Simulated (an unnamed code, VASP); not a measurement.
# Ta5Si3 in two plane-wave programs

Wanted: the spread between two codes on one cell, functional and k mesh. The cell is taken from a series of runs on this material, whose earlier steps may have relaxed, scaled, displaced or heated it; both programs get it as it stands.

Method: plane waves, with VASP 6.6.1 beside it; PBEsol, in the unnamed code.

### Step 1. Starting point

It takes space group I4/mcm (No. 140, tetragonal). Conventional cell: a = 6.517 Å, b = 6.517 Å, c = 11.873 Å, α = 90.00°, β = 90.00°, γ = 90.00°. Nearest to Ta lie 5 Si at 2.62 to 2.71 Å and 1 Ta at 2.83 Å. Nearest to Ta lie 6 Si at 2.58 to 2.97 Å. Si has 10 Ta at 2.71 to 2.97 Å nearest. Nearest to Si lie 1 Si at 2.30 Å and 8 Ta at 2.58 to 2.62 Å. Farther neighbours are not listed.

### Step 2. The unnamed code: relaxation of cell and atoms, PBEsol

The unnamed code runs on its default PAW (the set named soft_2) files.

The relaxed volume is the usual yardstick between codes: in a stiff, nearly cubic crystal its relative difference is about their pressure difference at one cell divided by the bulk modulus.

input.yaml reads:

```yaml
crystal:
  lattice:
    - [-3.2585, 3.2585, 5.9365]
    - [3.2585, -3.2585, 5.9365]
    - [3.2585, 3.2585, -5.9365]
  atoms:
    - { symbol: Ta, position: [0.816, 0.316, 0.832] }
    - { symbol: Ta, position: [0.316, 0.484, 0.5] }
    - { symbol: Ta, position: [0.484, 0.984, 0.168] }
    - { symbol: Ta, position: [0.984, 0.816, 0.5] }
    - { symbol: Ta, position: [0.684, 0.516, 0.5] }
    - { symbol: Ta, position: [0.184, 0.684, 0.168] }
    - { symbol: Ta, position: [0.016, 0.184, 0.5] }
    - { symbol: Ta, position: [0.516, 0.016, 0.832] }
    - { symbol: Ta, position: [0.0, 0.0, 0.0] }
    - { symbol: Ta, position: [0.5, 0.5, 0.0] }
    - { symbol: Si, position: [0.25, 0.25, 0.0] }
    - { symbol: Si, position: [0.75, 0.75, 0.0] }
    - { symbol: Si, position: [0.875, 0.375, 0.25] }
    - { symbol: Si, position: [0.375, 0.125, 0.5] }
    - { symbol: Si, position: [0.125, 0.625, 0.75] }
    - { symbol: Si, position: [0.625, 0.875, 0.5] }
kpoints:
  mp_grid: { grid: [6, 6, 6] }
hamiltonian:
  xc: pbesol
scf:
  occupations: { method: gaussian, width: 0.1 }
output:
  forces: true
  stress: true
  eigenvalues: true
relax:
  adjacent_minimum: "off"
  f_tol: 0.005
  max_steps: 60
  cell: { stress_tol: 0.03 }
```

Started as:

```
> dft run input.yaml --threads 4 --pin off --max-ram 16384MiB --backend cpu --events-out ev --progress --plain --runs-dir out
```

Numbers of over 12 decimals in the logs are rounded to 6 here.

Output:

```text
Engine: dft, aarch64-unknown-linux-gnu
Pseudopotentials: kind: paw
Pseudopotential: Ta, paw, valence charge 13, recommended cutoff 420 eV (normal), Ta.paw
Pseudopotential: Si, paw, valence charge 4, recommended cutoff 420 eV (normal), Si.paw
Functional definition: PBEsol
  exchange = pbesol_x
  correlation = pbesol_c
Crystal: 16 atoms, lattice volume = 252.131 Å³
Basis set: ecut = 420 eV, 4955 PW (Γ), exchange–correlation on 108×108×108 points (8 copies of the dense FFT grid, shifted against one another)
Bands: 93, of which v1, the nominal top of the filled ones, is band 77 counted from 1 (76 counted from 0)
Symmetry: 16 space group operations
Space group: I4/mcm (ITA 140), of the structure as read, at distance tolerance 6.3e-5 Å
k-points: 30 of 216
Non-local potential: Ta, projectors of the file, l = 0: 3, l = 1: 2, l = 2: 2, l = 3: 1
Non-local potential: Si, projectors of the file, l = 0: 2, l = 1: 2, l = 2: 2
PAW form: soft (Blöchl's): semilocal exchange-correlation on the pseudo side does not see the compensation charge
PAW frozen core: Ta, regenerated for the run's functional, and the local potential with it (the file was generated under x = pbe(κ = 0.804, μ = 0.219515), c = pbe(β = 0.066725))
PAW frozen core: Si, regenerated for the run's functional, and the local potential with it (the file was generated under x = pbe(κ = 0.804, μ = 0.219515), c = pbe(β = 0.066725))
PAW one-centre angular grid: Ta, 590 points (default); XC on 64 Gauss nodes
PAW one-centre angular grid: Si, 110 points (default); XC on 64 Gauss nodes
Initial density: superposition of atomic densities (neutral atoms: chi_scale 0, normalization atom), corrected by the library's trained network
Initial wavefunctions: pseudopotential atomic-orbital guess
Functional: x = pbesol(κ = 0.804, μ = 0.123457), c = pbesol(β = 0.046)
SCF iter   1: F=—  HF=-101804.613741 eV  |F-HF|=—  |Δ(HF+E_count)|=         —  Δρ=3.84e-3  dr2=6.50e-2  ethr=1.77e-3  ⟨swp⟩=6.2  Hψ=11542  notcnv=0
preconditioner: auto → Kerker (q_TF=auto, 2.513 Å⁻¹)  [metal: Δε(μ)=0.017 eV  Ē_g=5.720 eV  σ=0.100 eV  W_gap=0.09  n_scr=60 (ndim 8)  ℏωp=20.1 eV  f_vac=0.000  D(μ)=4.90/eV (n_scr^D=30)]
SCF iter   2: F=—  HF=-101804.602822 eV  |F-HF|=—  |Δ(HF+E_count)|=   1.09e-2  Δρ=2.02e-3  dr2=1.65e-2  ethr=4.22e-5  ⟨swp⟩=2.0  Hψ=3567  notcnv=0
SCF iter   3: F=—  HF=-101804.599579 eV  |F-HF|=—  |Δ(HF+E_count)|=   3.24e-3  Δρ=4.70e-4  dr2=1.33e-3  ethr=1.07e-5  ⟨swp⟩=2.0  Hψ=3609  notcnv=0
SCF iter   4: F=—  HF=-101804.599321 eV  |F-HF|=—  |Δ(HF+E_count)|=   2.58e-4  Δρ=1.01e-4  dr2=2.55e-5  ethr=8.66e-7  ⟨swp⟩=2.0  Hψ=3624  notcnv=0
SCF iter   5: F=—  HF=-101804.599054 eV  |F-HF|=—  |Δ(HF+E_count)|=   2.67e-4  Δρ=2.12e-5  dr2=2.58e-6  ethr=1.65e-8  ⟨swp⟩=2.0  Hψ=3708  notcnv=0
SCF iter   6: F=—  HF=-101804.599054 eV  |F-HF|=—  |Δ(HF+E_count)|=   4.81e-7  Δρ=5.61e-6  dr2=1.17e-7  ethr=1.68e-9  ⟨swp⟩=2.0  Hψ=3488  notcnv=0
SCF iter   7: F=-101804.599054 eV  HF=-101804.599054 eV  |F-HF|=9.90e-10  |Δ(HF+E_count)|=   3.86e-8  Δρ=8.53e-7  dr2=1.70e-9  ethr=6.49e-11  ⟨swp⟩=9.9  Hψ=11264  notcnv=0
SCF 1 converged in 7 iterations: F = -101804.599054 eV  dr2 = 1.70e-9
  greatest PAW one-centre occupation: 1.000 electrons in one spin orbital (limit 2), on the Ta atom at site 9 (counted from 0), in its partial waves of l = 0
relax step   1: F+E_penalty+E_count = -101804.59905391 eV  Δ(F+E_penalty+E_count) = +0.000e0 eV  max|allowed force component| = 7.524e-1 eV/Å  Δτ_max = 0.0000 Å  P = -1.963 GPa  Ω = 252.131 Å³  (7 SCF iters, dr2 threshold 1.00e-7 eV, accepted)
Crystal: 16 atoms, lattice volume = 244.134 Å³
Basis set: ecut = 420 eV, 4771 PW (Γ), exchange–correlation on 108×108×108 points (8 copies of the dense FFT grid, shifted against one another)
Initial density: handed on by an earlier stage of this run
Initial wavefunctions: those handed on with the density
iter 1 solved again at ethr=2.42e-5 eV; its pass at ethr=3.10e-3 eV (dr2=3.72e-2 eV) is discarded
SCF iter   1: F=—  HF=-101804.604295 eV  |F-HF|=—  |Δ(HF+E_count)|=         —  Δρ=3.14e-3  dr2=3.65e-2  ethr=2.42e-5  ⟨swp⟩=1.2  Hψ=13163  notcnv=0
preconditioner: auto → Kerker (q_TF=auto, 2.527 Å⁻¹)  [metal: Δε(μ)=0.030 eV  Ē_g=5.837 eV  σ=0.100 eV  W_gap=0.17  n_scr=60 (ndim 8)  ℏωp=20.4 eV  f_vac=0.000  D(μ)=4.98/eV (n_scr^D=30)]
SCF iter   2: F=—  HF=-101804.598795 eV  |F-HF|=—  |Δ(HF+E_count)|=   5.50e-3  Δρ=1.84e-3  dr2=1.40e-2  ethr=2.37e-5  ⟨swp⟩=1.0  Hψ=2790  notcnv=0
SCF iter   3: F=—  HF=-101804.595268 eV  |F-HF|=—  |Δ(HF+E_count)|=   3.53e-3  Δρ=2.11e-4  dr2=1.42e-4  ethr=9.07e-6  ⟨swp⟩=2.0  Hψ=3907  notcnv=0
SCF iter   4: F=—  HF=-101804.594999 eV  |F-HF|=—  |Δ(HF+E_count)|=   2.70e-4  Δρ=3.48e-5  dr2=9.50e-6  ethr=9.23e-8  ⟨swp⟩=2.0  Hψ=3754  notcnv=0
[...]
SCF iter   4: F=—  HF=-101804.709339 eV  |F-HF|=—  |Δ(HF+E_count)|=  1.16e-10  Δρ=1.92e-7  dr2=1.09e-10  ethr=1.00e-12  ⟨swp⟩=1.1  Hψ=2806  notcnv=0
SCF iter   5: F=-101804.709339 eV  HF=-101804.709339 eV  |F-HF|=2.91e-11  |Δ(HF+E_count)|=  5.82e-11  Δρ=5.15e-8  dr2=1.02e-11  ethr=1.00e-12  ⟨swp⟩=6.2  Hψ=9982  notcnv=0
SCF 7 converged in 5 iterations: F = -101804.709339 eV  dr2 = 1.02e-11
relax step   7: F+E_penalty+E_count = -101804.70933864 eV  Δ(F+E_penalty+E_count) = +7.568e-4 eV  max|allowed force component| = 1.038e-3 eV/Å  Δτ_max = 0.0000 Å  P = -0.010 GPa  Ω = 249.864 Å³  stress off target by 1.05e-2 GPa  SCF on the basis re-selected at this cell (its energy is not comparable with the rows above)  (5 SCF iters)
basis re-selected at this cell: Δ(F+E_penalty+E_count) = +7.568e-4 eV, ΔP = -0.004 GPa vs the last step (what re-selecting the basis moved, of the pressure what is left beyond the Pulay correction that the steps carried, after the strain that the cell walked since its last selection, with what the two solves' SCF thresholds leave and, on support functions, any second-order correction that the steps lacked; it is no m [...]
SCF converged after 5 iterations
Free energy (F): -101804.709339 eV
Harris-Foulkes:  -101804.709339 eV  (|F-HF|=2.91e-11)
Internal energy: -101804.683764 eV  (E = F + TS)
E sigma→0 (E₀):  -101804.696551 eV
Entropy (-TS):   -0.025575 eV (-1.598 meV/atom)
Fermi energy:    17.622760 eV
--- Per-component energies (eV) ---
  E_band       = -1016.916738
  E_kinetic    = 3936.543134
  E_local      = -6337.052941  (includes V_loc(G=0)·N_el)
  E_nonlocal   = 327.812050
  E_hartree    = 2285.552974
  E_xc         = -2516.537857
  E_vxc        = -2343.183063  (∫ρ·V_xc dr)
  E_paw        = -85722.433428  (= ΣΔE_a)
  E_vpaw       = -1172.143276  (= ΣTr[D̂ρ^β])
  E_aug_tail   = 0.001448  (compensation charges beyond the density's cutoff)
  E_ewald      = -13780.894973
  E_core_change = 2.325829  (= ΣΔE_core)
  E_smearing   = -0.025575  (= −TS)
  E_closure    = -0.000000  (closes the sum)
  Σ components = -101804.709339   (vs F -101804.709339, Δ=0.00e0)
--- Forces (eV/Å), atoms counted from 1 ---
  atom   1  Ta    -0.00026970    -0.00026970    -0.00043506
  atom   2  Ta     0.00026970    -0.00026970    -0.00043506
  atom   3  Ta     0.00026970     0.00026970    -0.00043506
  atom   4  Ta    -0.00026970     0.00026970    -0.00043506
  atom   5  Ta    -0.00026970     0.00026970     0.00043506
  atom   6  Ta     0.00026970     0.00026970     0.00043506
  atom   7  Ta     0.00026970    -0.00026970     0.00043506
  atom   8  Ta    -0.00026970    -0.00026970     0.00043506
  atom   9  Ta     0.00000000    -0.00000000     0.00000000
  atom  10  Ta     0.00000000     0.00000000    -0.00000000
  atom  11  Si    -0.00000000     0.00000000     0.00000000
  atom  12  Si    -0.00000000     0.00000000     0.00000000
  atom  13  Si     0.00103832     0.00103832     0.00000000
  atom  14  Si    -0.00103832     0.00103832     0.00000000
  atom  15  Si    -0.00103832    -0.00103832     0.00000000
  atom  16  Si     0.00103832    -0.00103832     0.00000000
  max |Σ_I F_I| component: 9.54e-18 eV/Å
--- Stress (GPa, compression-positive) ---
       -0.010535      -0.000000       0.000000
       -0.000000      -0.010535       0.000000
        0.000000       0.000000      -0.010302
  P = ⅓ Tr σ = -0.0105 GPa (-0.105 kbar)
--- Band table (eV; the first three rows and the last of 30) ---
  k-point 0: bands = [... 73 lower, 16.5054, 16.6473, 17.0000, 17.0000, 18.1107, 18.1107, 18.1854, 18.8321, ... 12 higher]
  k-point 1: bands = [... 73 lower, 16.1586, 16.5876, 17.5826, 17.7043, 17.8173, 17.8454, 18.3115, 18.5842, ... 12 higher]
  k-point 2: bands = [... 73 lower, 16.0427, 16.7271, 16.8372, 17.5329, 17.8589, 18.1162, 18.4152, 18.6450, ... 12 higher]
  k-point 29: bands = [... 73 lower, 16.8005, 16.8926, 17.1407, 17.3203, 17.3619, 17.3619, 17.6744, 17.7944, ... 12 higher]
--- Relaxed structure (6 steps of the walk, 5 accepted, 1 SCFs on fresh bases) ---
  F+E_penalty+E_count = -101804.70933864 eV   max|allowed force component| = 1.038e-3 eV/Å   (the final SCF, on the basis selected at the relaxed cell)
  cell:  # Å, volume = 249.8635 Å³
    - [-3.251157, 3.251157, 5.909722]
    - [3.251157, -3.251157, 5.909722]
    - [3.251157, 3.251157, -5.909722]
  atoms:
    - { symbol: Ta, position: [0.814967, 0.314967, 0.829380] }
    - { symbol: Ta, position: [0.314967, 0.485587, 0.5] }
    - { symbol: Ta, position: [0.485587, 0.985587, 0.170620] }
    - { symbol: Ta, position: [0.985587, 0.814967, 0.5] }
    - { symbol: Ta, position: [0.685033, 0.514413, 0.5] }
    - { symbol: Ta, position: [0.185033, 0.685033, 0.170620] }
    - { symbol: Ta, position: [0.014413, 0.185033, 0.5] }
    - { symbol: Ta, position: [0.514413, 0.014413, 0.829380] }
    - { symbol: Ta, position: [0, 0, 0] }
    - { symbol: Ta, position: [0.500000, 0.500000, 0] }
    - { symbol: Si, position: [0.250000, 0.250000, 0] }
    - { symbol: Si, position: [0.750000, 0.750000, 0] }
    - { symbol: Si, position: [0.869823, 0.369823, 0.239647] }
    - { symbol: Si, position: [0.369823, 0.130177, 0.500000] }
    - { symbol: Si, position: [0.130177, 0.630177, 0.760353] }
    - { symbol: Si, position: [0.630177, 0.869823, 0.500000] }
```

The job ended after 83 s (4 threads of Arm Neoverse V2, shared host; peak memory 1.2 GiB).

[end of part 1 of 2]

[Lines on the potential files, build, host, timing and source positions are cut from VASP's logs without a mark.]

[Logs are printed without paths, hosts, clocks, repeated set-up lines and the standing remarks that a program may print on its own settings, such as how far it seeks lower states.]

[Hosts, paths, dates, database ids (printed as entryN), source tags and the programs' standing remarks are cut or masked in the printed files.]

[VASP runs that did not converge can be left out without a line of their own.]
